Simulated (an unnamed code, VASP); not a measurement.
# VCl2O (VCl2O monolayer): VASP beside the unnamed code, part 3 of 3

Aim: how closely do two programs agree when they are given the same cell, functional and k mesh? The cell is taken from a series of runs on this material, whose earlier steps may have relaxed, scaled, displaced or heated it; both programs get it as it stands.

VASP 6.6.1 and the unnamed code.

So far: Set-up; the unnamed code: single point, LDA, DFT+U, pair 1; VASP: single point, LDA, DFT+U, pair 1; Comparison.

### 5. The unnamed code: single point, LDA, DFT+U, pair 2

Level of this step: the unnamed code beside VASP: Kohn-Sham DFT, plane waves, LDA, DFT+U (unnamed code).

With cell and atoms fixed, the geometry can't cause a difference; cores, projectors, grids and the points listed under the comparison can.

The cell is taken from a series of runs on this material, whose earlier steps may have relaxed, scaled, displaced or heated it; both programs get it as it stands.

input.yaml

```yaml
crystal:
  lattice:
    - [3.64216, 0.0, 0.0]
    - [0.0, 7.035776, 0.0]
    - [0.0, 0.0, 18.329395]
  atoms:
    - { symbol: V, position: [0.5, 0.0, 0.5], spin: 2.0 }
    - { symbol: V, position: [0.5, 0.5, 0.5], spin: 2.0 }
    - { symbol: Cl, position: [0.5, 0.25, 0.409179] }
    - { symbol: Cl, position: [0.5, 0.75, 0.409179] }
    - { symbol: Cl, position: [0.5, 0.25, 0.590821] }
    - { symbol: Cl, position: [0.5, 0.75, 0.590821] }
    - { symbol: O, position: [0.0, 0.0, 0.5] }
    - { symbol: O, position: [0.0, 0.5, 0.5] }
magnetization:
  spin_polarized: true
kpoints:
  mp_grid: { grid: [10, 5, 1] }
hamiltonian:
  xc: lda
  hubbard:
    sites:
      - { species: V, l: d, u_eff: 3.68 }
      - { site: 0, l: d, u_eff: 3.68, starting_ns: [{ spin: up, occupation_matrix: v1_major }, { spin: down, occupation_matrix: v1_minor }] }
      - { site: 1, l: d, u_eff: 3.68, starting_ns: [{ spin: up, occupation_matrix: v1_major }, { spin: down, occupation_matrix: v1_minor }] }
    projectors: ortho-atomic
    occupation_matrices:
      v1_major:
        matrix:
          - [0.844, 0.0, 0.0, 0.264, 0.0]
          - [0.0, 0.288, 0.0, 0.0, 0.0]
          - [0.0, 0.0, 0.328, 0.0, 0.0]
          - [0.264, 0.0, 0.0, 0.524, 0.0]
          - [0.0, 0.0, 0.0, 0.0, 0.295]
      v1_minor:
        matrix:
          - [0.116, 0.0, 0.0, -0.109, 0.0]
          - [0.0, 0.19, 0.0, 0.0, 0.0]
          - [0.0, 0.0, 0.257, 0.0, 0.0]
          - [-0.109, 0.0, 0.0, 0.259, 0.0]
          - [0.0, 0.0, 0.0, 0.0, 0.194]
scf:
  occupations: { method: fermi_dirac, width: 0.07 }
output:
  eigenvalues: true
```

Run with:

```console
$ dft run input.yaml --threads 4 --pin off --max-ram 8192MiB --backend cpu --events-out ev --progress --plain --runs-dir out
```

Numbers of over 12 decimals in the logs are rounded to 6 here.

Log:

```text
[...]
Crystal: 8 atoms, lattice volume = 469.698 Å³
Basis set: ecut = 420 eV, 9131 PW (Γ)
Bands: 43, of which v1, the nominal top of the filled ones, is band 33 counted from 1 (32 counted from 0)
Symmetry: 16 space group operations
[...]
k-points: 18 of 50
[...]
Starting moments: Σ|m| = 4 μB on 2 of 8 sites
[...]
k-point 1 ↑: bands = [... 29 lower, -4.6028, -4.5835, -4.4195, -4.3530, -4.3170, -3.1530, -3.0758, -2.5873, ... 6 higher]
  k-point 2 ↑: bands = [... 29 lower, -4.5919, -4.5566, -4.5224, -4.3912, -4.3067, -2.9099, -2.8998, -2.7189, ... 6 higher]
  k-point 17 ↓: bands = [... 29 lower, -5.1552, -4.9547, -4.8876, -0.5959, -0.4924, -0.4150, -0.3737, -0.0737, ... 6 higher]
Occupation matrices written to <dir>
[key lines of the parts left out:]
SCF converged after 19 iterations
Magnetization: 2.0001 μB (34.0000 up, 32.0000 down)
Free energy (F): -11008.400849 eV
Fermi energy:    -3.630383 eV
```

Wall time 25 s (4 threads of Arm Neoverse V1, shared host); peak memory 1.2 GiB.

### 6. VASP: single point, LDA, DFT+U, pair 2

The same cell, functional (in two slightly different forms), mesh and smearing now go to VASP, with its own data sets.

INCAR

```
SYSTEM = VCl2O
PREC = Accurate
ENCUT = 520
EDIFF = 1E-06
NELM = 200
ISMEAR = -1
SIGMA = 0.07
LREAL = .FALSE.
ALGO = Normal
GGA = PW92
NBANDS = 46
ISPIN = 2
MAGMOM = 0.88 0.88 -0.04 -0.04 -0.04 -0.04 -0.14 -0.14
LDAU = .TRUE.
LDAUTYPE = 2
LDAUL = 2 -1 -1
LDAUU = 3.68 0 0
LDAUJ = 0 0 0
LDAUPRINT = 1
LASPH = .TRUE.
LMAXMIX = 4
LORBIT = 11
LWAVE = .FALSE.
LCHARG = .FALSE.
ISIF = 2
GGA_COMPAT = .FALSE.
KPAR = 2
```

POSCAR

```
VCl2O
1.0
    3.6421600000      0.0000000000      0.0000000000
    0.0000000000      7.0357760000      0.0000000000
    0.0000000000      0.0000000000     18.3293950000
V Cl O
2 4 2
Direct
    0.5000000000      0.0000000000      0.5000000000
    0.5000000000      0.5000000000      0.5000000000
    0.5000000000      0.2500000000      0.4091790000
    0.5000000000      0.7500000000      0.4091790000
    0.5000000000      0.2500000000      0.5908210000
    0.5000000000      0.7500000000      0.5908210000
    0.0000000000      0.0000000000      0.5000000000
    0.0000000000      0.5000000000      0.5000000000
```

KPOINTS

```
Automatic mesh
0
Gamma
10 5 1
0 0 0
```

The projector-augmented-wave data sets are V_sv, Cl and O (LDA family, release 64).

Run with:

```console
$ mpirun -np 2 vasp_std
```

Log:

```text
[banner, memory and clock lines left out]
running    2 mpi-ranks, on    1 nodes
[...]
[... a notice as in an earlier step ...]

 LDA part: xc-table for (Slater(with rela. corr.)+PW92), standard interpolation
 POSCAR, INCAR and KPOINTS ok, starting setup
[...]
entering main loop
       N       E                     dE             d eps       ncg     rms          rms(c)
DAV:   1     0.613006069051E+03    0.61301E+03   -0.31344E+04  4160   0.114E+03
DAV:   2     0.221081856534E+02   -0.59090E+03   -0.56879E+03  4486   0.295E+02
DAV:   3    -0.582076550390E+02   -0.80316E+02   -0.79502E+02  3958   0.105E+02
DAV:   4    -0.602969762572E+02   -0.20893E+01   -0.20834E+01  4014   0.187E+01
[...]
DAV:  27    -0.466674234422E+02   -0.26350E-05   -0.42300E-08  2156   0.841E-04    0.384E-04
DAV:  28    -0.466674260825E+02   -0.26403E-05   -0.54079E-08  2198   0.713E-04    0.216E-04
DAV:  29    -0.466674270138E+02   -0.93132E-06   -0.24395E-08  2070   0.423E-04
   1 F= -.46667427E+02 E0= -.46667381E+02  d E =-.912114E-04  mag=     2.0000
```

Parts of OUTCAR (step 6):

```text
  Total       -7.0520395     -5.2885636     -3.8833395     -0.0000000      0.0000000      0.0000000
  in kB      -24.0550445    -18.0396935    -13.2463673     -0.0000000      0.0000000      0.0000000
  external PRESSURE =     -18.4470351 kB  Pullay stress =       0.0000000 kB

 POSITION                                       TOTAL-FORCE (eV/Angst)
 -----------------------------------------------------------------------------------
      1.82108      0.00000      9.16470        -0.000000      0.000000     -0.000000
      1.82108      3.51789      9.16470        -0.000000      0.000000     -0.000000
      1.82108      1.75894      7.50000         0.000000      0.000000      0.568018
      1.82108      5.27683      7.50000         0.000000     -0.000000      0.568018
      1.82108      1.75894     10.82939        -0.000000     -0.000000     -0.568018
      1.82108      5.27683     10.82939        -0.000000     -0.000000     -0.568018
      0.00000      0.00000      9.16470         0.000000      0.000000     -0.000000
      0.00000      3.51789      9.16470         0.000000      0.000000     -0.000000
 -----------------------------------------------------------------------------------
    total drift:                                0.000000      0.000000      0.000000

  FREE ENERGIE OF THE ION-ELECTRON SYSTEM (eV)
  ---------------------------------------------------
  free  energy   TOTEN  =       -46.6674270138 eV

  energy  without entropy=      -46.6673358024  energy(sigma->0) =      -46.66738141

 magnetization (x)
# of ion       s       p       d       tot
------------------------------------------
    1        0.012   0.009   1.102   1.122
    2        0.012   0.009   1.102   1.122
    3       -0.001  -0.030   0.000  -0.031
    4       -0.001  -0.030   0.000  -0.031
    5       -0.001  -0.030   0.000  -0.031
    6       -0.001  -0.030   0.000  -0.031
    7       -0.003  -0.111   0.000  -0.114
    8       -0.003  -0.111   0.000  -0.114
--------------------------------------------------
tot          0.015  -0.324   2.204   1.894

[... 3 further parts left out ...]
[key lines of the parts left out:]
E-fermi :  -4.2707
```

### 7. Side by side

Compared:

```
         quantity  unnamed  VASP  difference
total moment (μB)    2.00   2.00        0.00
moment on V1 (μB)    0.88   1.12       -0.24
moment on V2 (μB)    0.88   1.12       -0.24
moment on O7 (μB)   -0.14  -0.11       -0.03
moment on O8 (μB)   -0.14  -0.11       -0.03
```

Where the cell holds vacuum, a pressure given here is an average over it and none of the material.

### 8. What came out

- difference in moment on V1 (single point, LDA, DFT+U, pair 1): -0.25 μB
- difference in total moment (single point, LDA, DFT+U, pair 2): 6.0e-5 μB

**Reading.** The difference in moment on V1 is -0.25 μB (single point, LDA, DFT+U, pair 1). How closely two codes agree says nothing of how well the functional describes the real material.

[Lines on the potential files, build, host, timing and source positions are cut from VASP's logs without a mark.]

[Logs are printed without paths, hosts, clocks, repeated set-up lines and the standing remarks that a program may print on its own settings, such as how far it seeks lower states.]

[Hosts, paths, dates, database ids (printed as entryN), source tags and the programs' standing remarks are cut or masked in the printed files.]

[VASP runs that did not converge can be left out without a line of their own.]
